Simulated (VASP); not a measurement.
# LaMgTl (P-62m) in VASP: notebook

LaMgTl is run at these levels: r2SCAN; tasks: single point.

Program: VASP 6.6.1. These are calculated values, not measurements. Logs are shortened: lines on timing, memory, paths and dates and some standing lists are left out, and cuts for length are marked.

## Step 1: The cell of the first run

Symmetry: P-62m, No. 189, hexagonal system. The conventional cell has a = 7.856 Å, b = 7.856 Å, c = 4.827 Å, α = 90.00°, β = 90.00°, γ = 120.00°. La (site symmetry m2m) has 6 Tl at 3.34 to 4.52 Å and 6 Mg at 3.57 to 3.77 Å and 4 La at 4.06 Å within 4.6 Å. Within 4.0 Å of Mg (site symmetry m2m) lie 4 Tl at 3.05 to 3.07 Å and 2 Mg at 3.28 Å and 6 La at 3.57 to 3.77 Å. Tl (site symmetry -62m) has 6 Mg at 3.07 Å and 3 La at 3.34 Å within 4.0 Å. Within 4.0 Å of Tl (site symmetry -6) lie 3 Mg at 3.05 Å and 6 La at 3.36 Å.

## Step 2: Single point, r2SCAN

The input, POSCAR:

```
LaMgTl
1.0
    7.8560750515      0.0000000029      0.0000000000
   -3.9280375283      6.8035605672      0.0000000000
    0.0000000000      0.0000000000      4.8266584000
La Mg Tl
3 3 3
Direct
    0.4245217600      0.0000000000      0.0000000000
    0.5754782400      0.5754782400      0.0000000000
    0.0000000000      0.4245217600      0.0000000000
    0.7587775500      0.0000000000      0.5000000000
    0.2412224500      0.2412224500      0.5000000000
    0.0000000000      0.7587775500      0.5000000000
    0.0000000000      0.0000000000      0.0000000000
    0.6666666667      0.3333333333      0.5000000000
    0.3333333333      0.6666666667      0.5000000000
```

The input, INCAR.step1:

```
SYSTEM = LaMgTl
  PREC = Accurate
  ENCUT = 520
  ISMEAR = -1
  SIGMA = 0.1
  LREAL = .False.
  LASPH = .True.
  NELM = 80
  NBANDS = 49
  GGA = PE
  ALGO = Normal
  EDIFF = 1E-4
  LWAVE = .True.
  LCHARG = .False.
```

The input, INCAR.step2:

```
SYSTEM = LaMgTl
  PREC = Accurate
  ENCUT = 520
  EDIFF = 1E-7
  ISMEAR = -1
  SIGMA = 0.1
  LREAL = .False.
  LASPH = .True.
  NELM = 80
  ALGO = Normal
  ISIF = 2
  LWAVE = .False.
  LCHARG = .True.
  METAGGA = R2SCAN
  LMIXTAU = .True.
  LELF = .True.
  LVHAR = .True.
  NBANDS = 49
  ISTART = 1
```

The input, KPOINTS:

```
regular mesh
0
Gamma
  5 5 7
  0 0 0
```

Potentials or basis: VASP PAW PBE potentials, release 64 (La, Mg, Tl_d).

The run is started by

```
$ cat potpaw_PBE.64/La/POTCAR potpaw_PBE.64/Mg/POTCAR potpaw_PBE.64/Tl_d/POTCAR > POTCAR
$ cp INCAR.step1 INCAR
$ mpirun -np 1 vasp_std > vasp.out
$ cp INCAR.step2 INCAR
$ mpirun -np 1 vasp_std > vasp.out
```

OUTCAR:

```text
SYSTEM = LaMgTl
   PREC = Accurate
   ENCUT = 520
   EDIFF = 1E-7
   ISMEAR = -1
   LREAL = .False.
   LASPH = .True.
   NELM = 80
   ISIF = 2
   METAGGA = R2SCAN
   ISTART = 1

 ion  position               nearest neighbor table
   1  0.425  0.000  0.000-   7 3.34   9 3.36   9 3.36   8 3.36   8 3.36   4 3.57   4 3.57
   2  0.575  0.575  0.000-   7 3.34   9 3.36   9 3.36   8 3.36   8 3.36   5 3.57   5 3.57
   3  0.000  0.425  0.000-   7 3.34   8 3.36   8 3.36   9 3.36   9 3.36   6 3.57   6 3.57
   4  0.759  0.000  0.500-   8 3.05   9 3.05   7 3.07   7 3.07   5 3.28   6 3.28   1 3.57   1 3.57

   5  0.241  0.241  0.500-   8 3.05   9 3.05   7 3.07   7 3.07   4 3.28   6 3.28   2 3.57   2 3.57

   6  0.000  0.759  0.500-   9 3.05   8 3.05   7 3.07   7 3.07   5 3.28   4 3.28   3 3.57   3 3.57

   7  0.000  0.000  0.000-   5 3.07   5 3.07   4 3.07   4 3.07   6 3.07   6 3.07   2 3.34   1 3.34
                             3 3.34
   8  0.667  0.333  0.500-   4 3.05   6 3.05   5 3.05   3 3.36   3 3.36   1 3.36   1 3.36   2 3.36
                             2 3.36
   9  0.333  0.667  0.500-   6 3.05   4 3.05   5 3.05   1 3.36   1 3.36   3 3.36   3 3.36   2 3.36
                             2 3.36

  LATTYP: Found a hexagonal cell.
 ALAT       =     7.8560750515
 C/A-ratio  =     0.6143854747

  Lattice vectors:

 A1 = (   7.8560750515,   0.0000000029,   0.0000000000)
 A2 = (  -3.9280375283,   6.8035605672,   0.0000000000)
 A3 = (   0.0000000000,   0.0000000000,   4.8266584000)

Analysis of symmetry for initial positions (statically):
=====================================================================
 Subroutine PRICEL returns:
 Original cell was already a primitive cell.

 Routine SETGRP: Setting up the symmetry group for a
 hexagonal supercell.

 Subroutine GETGRP returns: Found 12 space group operations
 (whereof 12 operations were pure point group operations)
 out of a pool of 24 trial point group operations.

The static configuration has the point symmetry D_3h.

Analysis of symmetry for dynamics (positions and initial velocities):
=====================================================================
 Subroutine PRICEL returns:
 Original cell was already a primitive cell.

 Routine SETGRP: Setting up the symmetry group for a
 hexagonal supercell.

 Subroutine GETGRP returns: Found 12 space group operations
 (whereof 12 operations were pure point group operations)
 out of a pool of 24 trial point group operations.

The dynamic configuration has the point symmetry D_3h.

 Subroutine INISYM returns: Found 12 space group operations
 (whereof 12 operations are pure point group operations),
 and found     1 'primitive' translations

----------------------------------------------------------------------------------------

                                     Primitive cell

  volume of cell :     257.9814

  direct lattice vectors                    reciprocal lattice vectors
     7.856075052  0.000000003  0.000000000     0.127290026  0.073490931  0.000000000
    -3.928037528  6.803560567  0.000000000    -0.000000000  0.146981862  0.000000000
     0.000000000  0.000000000  4.826658400     0.000000000  0.000000000  0.207182675

  length of vectors
     7.856075052  7.856075052  4.826658400     0.146981862  0.146981862  0.207182675

  position of ions in fractional coordinates (direct lattice)
     0.424521760  1.000000000  0.000000000
     0.575478240  0.575478240  0.000000000
     0.000000000  0.424521760  0.000000000
     0.758777550  1.000000000  0.500000000
     0.241222450  0.241222450  0.500000000
     0.000000000  0.758777550  0.500000000
     0.000000000  0.000000000  0.000000000
     0.666666667  0.333333333  0.500000000
     0.333333333  0.666666667  0.500000000

  ion indices of the primitive-cell ions
   primitive index   ion index
                 1           1
                 2           2
                 3           3
                 4           4
                 5           5
                 6           6
                 7           7
                 8           8
                 9           9

----------------------------------------------------------------------------------------

 KPOINTS: regular mesh

Automatic generation of k-mesh.
 Grid dimensions read from file:
 generate k-points for:    5    5    7

 Generating k-lattice:

  Cartesian coordinates                     Fractional coordinates (reciprocal lattice)
     0.025458005  0.014698186  0.000000000     0.200000000  0.000000000  0.000000000
    -0.000000000  0.029396372  0.000000000    -0.000000000  0.200000000  0.000000000
     0.000000000  0.000000000  0.029597525     0.000000000  0.000000000  0.142857143

  Length of vectors
     0.029396372  0.029396372  0.029597525

  Shift w.r.t. Gamma in fractional coordinates (k-lattice)
     0.000000000  0.000000000  0.000000000

 Subroutine IBZKPT returns following result:
 ===========================================

 Found     20 irreducible k-points:

 Following reciprocal coordinates:
            Coordinates               Weight
  0.000000  0.000000  0.000000      1.000000
  0.200000  0.000000  0.000000      6.000000
  0.400000  0.000000  0.000000      6.000000
  0.200000  0.200000  0.000000      6.000000
  0.400000  0.200000  0.000000      6.000000
  0.000000  0.000000  0.142857      2.000000
[... 12 lines left out ...]
  0.200000  0.200000  0.428571     12.000000
  0.400000  0.200000  0.428571     12.000000
   k-points           NKPTS =     20   k-points in BZ     NKDIM =     20   number of bands    NBANDS=     49
   number of dos      NEDOS =    301   number of ions     NIONS =      9
   total plane-waves  NPLWV = 129600
   dimension x,y,z NGX =    60 NGY =   60 NGZ =   36
   dimension x,y,z NGXF=   120 NGYF=  120 NGZF=   72
   ions per type =               3   3   3
   NGX,Y,Z   is equivalent  to a cutoff of  12.70, 12.70, 12.40 a.u.
   NGXF,Y,Z  is equivalent  to a cutoff of  25.39, 25.39, 24.80 a.u.
 SYSTEM =  LaMgTl
   PREC   = accura    normal or accurate (medium, high low for compatibility)
   ISTART =      1    job   : 0-new  1-cont  2-samecut
   ICHARG =      0    charge: 1-file 2-atom 10-const
   ISPIN  =      1    spin polarized calculation?
   LNONCOLLINEAR =      F non collinear calculations
   LSORBIT =      F    spin-orbit coupling
   LASPH  =      T    aspherical Exc in radial PAW
   ENCUT  =  520.0 eV  38.22 Ry    6.18 a.u.  14.61 14.61  8.97*2*pi/ulx,y,z
   NELM   =     80;   NELMIN=  2; NELMDL=  0     # of ELM steps
   EDIFF  = 0.1E-06   stopping-criterion for ELM
   LREAL  =      F    real-space projection
   EDIFFG = 0.1E-05   stopping-criterion for IOM
   NSW    =      0    number of steps for IOM
   IBRION =     -1    ionic relax: 0-MD 1-quasi-New 2-CG
   NFREE  =      0    steps in history (QN), initial steepest desc. (CG)
   ISIF   =      2    stress and relaxation
   ISYM   =      2    0-nonsym 1-usesym 2-fastsym
   POTIM  = 0.5000    time-step for ionic-motion
   TEBEG  =    0.0;   TEEND  =   0.0 temperature during run
   PSTRESS=    0.0 pullay stress
   NELECT =      78.0000    total number of electrons
   NUPDOWN=      -1.0000    fix difference up-down
   EMIN   =  10.00;   EMAX   =-10.00  energy-range for DOS
   EFERMI =   0.00;   METHOD = LEGACY
   ISMEAR =    -1;   SIGMA  =   0.10  broadening in eV -4-tet -1-fermi 0-gaus
   EFERMI_NEDOS =   21; number of points for ismear=-14 and -15
   IALGO  =     38    algorithm
   IMIX   =      4    mixing-type and parameters
     AMIX     =   0.40;   BMIX     =  1.00
     AMIX_MAG =   1.60;   BMIX_MAG =  1.00
  volume/ion in A,a.u.               =      28.66       193.44
  Fermi-wavevector in a.u.,A,eV,Ry     =   1.098779  2.076391 16.426512  1.207315
  Thomas-Fermi vector in A             =   2.235162
   LORBIT       =      0    0 simple, 1 ext, 2 COOP (PROOUT), +10 PAW based schemes
   METAGGA = R2SCAN    functional components
   LHFCALC =     F    Hartree Fock is set to
   AEXX    =    0.0000 exact exchange contribution
   IVDW    =     0    specifies the selected vdW correction
   LEPSILON=     F    determine dielectric tensor
   LRPA    =     F    only Hartree local field effects (RPA)
 non-spin polarized calculation
  energy-cutoff  :      520.00
  volume of cell :      257.98
 maximum number of plane-waves:      6972
 NGX is ok and might be reduce to    60
   NGX = 29   NGY = 29   NGZ = 17

 number of electron      78.0000012 magnetization

 Free energy of the ion-electron system (eV)
  ---------------------------------------------------
  ext. energy  EPLUGINS =         0.00000000
  ---------------------------------------------------
  free energy    TOTEN  =      -265.63062438 eV

  energy without entropy =     -265.55170566  energy(sigma->0) =     -265.59116502

 E-fermi :   6.4353     XC(G=0): -10.2541

 val. band max:        6.4240328051   @ k =   0.2000   0.0000   0.0000
 cond. band min:       6.4662193552   @ k =   0.2000   0.2000   0.0000
 fundamental gap:      0.0421865501
 Fermi energy:         6.4352880255

 k-point     1 :       0.0000    0.0000    0.0000
  band No.  band energies     occupation
      1     -27.9195      2.00000
      2     -27.8789      2.00000
      3     -27.8789      2.00000
      4     -11.4466      2.00000
      5     -11.3526      2.00000
      6     -11.3526      2.00000
[... 41 lines left out ...]
     48       7.9803      0.00000
     49       8.0847      0.00000

 k-point     2 :       0.2000    0.0000    0.0000
  band No.  band energies     occupation
      1     -27.9160      2.00000
      2     -27.8823      2.00000
      3     -27.8790      2.00000
      4     -11.4329      2.00000
      5     -11.3532      2.00000
      6     -11.3123      2.00000
[... 928 lines left out ...]
 k-point    20 :       0.4000    0.2000    0.4286
  band No.  band energies     occupation
      1     -27.9000      2.00000
      2     -27.8921      2.00000
      3     -27.8768      2.00000
      4     -11.3599      2.00000
      5     -11.2989      2.00000
      6     -11.2883      2.00000
[... 41 lines left out ...]
     48       8.1464      0.00000
     49       8.3255      0.00000

------------------------ aborting loop because EDIFF is reached ----------------------------------------

  FORCE on cell =-STRESS in cart. coord.  units (eV):
  Direction    XX          YY          ZZ          XY          YZ          ZX
  --------------------------------------------------------------------------------------
  -------------------------------------------------------------------------------------
  Total       -0.3292191     -0.3292191     -0.4045146      0.0000000      0.0000000     -0.0000000
  in kB       -2.0445942     -2.0445942     -2.5122123      0.0000000      0.0000000     -0.0000000
  external PRESSURE =      -2.2004669 kB  Pullay stress =       0.0000000 kB

 VOLUME and BASIS-vectors are now :
 -----------------------------------------------------------------------------
  energy-cutoff  :      520.00
  volume of cell :      257.98
      direct lattice vectors                 reciprocal lattice vectors
     7.856075052  0.000000003  0.000000000     0.127290026  0.073490931  0.000000000
    -3.928037528  6.803560567  0.000000000    -0.000000000  0.146981862  0.000000000
     0.000000000  0.000000000  4.826658400     0.000000000  0.000000000  0.207182675

 POSITION                                       TOTAL-FORCE (eV/Angst)
 -----------------------------------------------------------------------------------
      3.33507      0.00000      0.00000        -0.000037     -0.000000      0.000000
      2.26050      3.91530      0.00000         0.000018      0.000032     -0.000000
     -1.66754      2.88826      0.00000         0.000018     -0.000032      0.000000
      5.96101      0.00000      2.41333         0.004364      0.000000     -0.000000
      0.94753      1.64117      2.41333        -0.002182     -0.003779     -0.000000
     -2.98051      5.16239      2.41333        -0.002182      0.003779     -0.000000
      0.00000      0.00000      0.00000        -0.000000     -0.000000     -0.000000
      3.92804      2.26785      2.41333        -0.000000     -0.000000     -0.000000
     -0.00000      4.53571      2.41333        -0.000000     -0.000000     -0.000000
 -----------------------------------------------------------------------------------
    total drift:                                0.000001      0.000002      0.000000

  FREE ENERGIE OF THE ION-ELECTRON SYSTEM (eV)
  ---------------------------------------------------
  free  energy   TOTEN  =      -265.6306243788 eV

  energy  without entropy=     -265.5517056589  energy(sigma->0) =     -265.59116502
```

It took 14 min on 1 thread of AMD EPYC 9R45 (Zen 5), shared host; peak memory 0.51 GiB.

What came out:

| Quantity | Value |
| --- | --- |
| Free energy | -265.6306 eV |
| Pressure | -0.2 GPa |
| Largest force | 0.004 eV/Å |
| Band gap on the k mesh | zero (bands 39 and 40 overlap by 0.08 eV) |

Forces in eV/Å, atoms in the order of the input:
```
La   0.000  0.000  0.000
La   0.000  0.000  0.000
La   0.000  0.000  0.000
Mg   0.004  0.000  0.000
Mg  -0.002 -0.004  0.000
Mg  -0.002  0.004  0.000
Tl   0.000  0.000  0.000
Tl   0.000  0.000  0.000
Tl   0.000  0.000  0.000
```

Caveat: the PAW data sets were made with another functional, which shifts forces and pressure a little; spin-orbit coupling is left out, which moves the levels of the heavy elements.

## Step 3: Single point, r2SCAN

This run uses another cell than the first one, of 29.24 Å³/atom.

POSCAR, as its differences from that of step 2:

```diff
@@ -2,5 +2,5 @@
 1.0
-    7.8560750515      0.0000000029      0.0000000000
-   -3.9280375283      6.8035605672      0.0000000000
-    0.0000000000      0.0000000000      4.8266584000
+    7.9081035607      0.0000000000      0.0000000000
+   -3.9540517804      6.8486185794      0.0000000000
+    0.0000000000      0.0000000000      4.8586239600
 La Mg Tl
```

The input, INCAR.step1:

```
  ALGO = Normal
  EDIFF = 1E-4
  ENCUT = 520
  GGA = PE
  ISMEAR = -1
  LASPH = T
  LCHARG = F
  LREAL = F
  LWAVE = T
  NBANDS = 49
  NELM = 60
  PREC = Accurate
  SIGMA = 0.1
```

The input, INCAR.step2:

```
  ALGO = Normal
  EDIFF = 1E-7
  ENCUT = 520
  ISIF = 2
  ISMEAR = -1
  ISTART = 1
  LASPH = T
  LCHARG = T
  LELF = T
  LMIXTAU = T
  LREAL = F
  LVHAR = T
  LWAVE = F
  METAGGA = R2SCAN
  NBANDS = 49
  NELM = 60
  PREC = Accurate
  SIGMA = 0.1
```

The input, KPOINTS:

```
k-points
0
Gamma
  5 5 7
```

Potentials or basis: VASP PAW PBE potentials, release 64 (La, Mg, Tl_d).

The run is started by

```
$ cat potpaw_PBE.64/La/POTCAR potpaw_PBE.64/Mg/POTCAR potpaw_PBE.64/Tl_d/POTCAR > POTCAR
$ cp INCAR.step1 INCAR
$ mpirun -np 1 vasp_std > vasp.out
$ cp INCAR.step2 INCAR
$ mpirun -np 1 vasp_std > vasp.out
```

Run time: 15 min. Hardware: 1 thread of AMD EPYC 9R45 (Zen 5), shared host; peak memory 0.51 GiB.

It converged, with:

```yaml
Free_energy: -265.6097 eV
Pressure: -1.1 GPa
Largest_force: 0.007 eV/Å
Band_gap_on_the_k_mesh: zero (bands 39 and 40 overlap by 0.08 eV)
```

Forces in eV/Å, atoms in the order of the input:
```
La  -0.007  0.000  0.000
La   0.004  0.006  0.000
La   0.004 -0.006  0.000
Mg  -0.002  0.000  0.000
Mg   0.001  0.002  0.000
Mg   0.001 -0.002  0.000
Tl   0.000  0.000  0.000
Tl   0.000  0.000  0.000
Tl   0.000  0.000  0.000
```

Stress tensor (GPa, compression positive):
```
-1.11  0.00  0.00
 0.00 -1.11  0.00
 0.00  0.00 -1.23
```

Levels at points of the mesh, in eV from the Fermi level:
| k point | band 36 | band 37 | band 38 | band 39 | band 40 | band 41 | band 42 | band 43 |
| --- | --- | --- | --- | --- | --- | --- | --- | --- |
| (0.00, 0.00, 0.00) | -0.56 | -0.47 | 0.12 | 0.12 | 0.52 | 0.61 | 0.61 | 0.76 |

Caveat: the PAW data sets were made with another functional, which shifts forces and pressure a little; spin-orbit coupling is left out, which moves the levels of the heavy elements.

The gap in the log of VASP goes by the Fermi energy; the results here count the filled bands.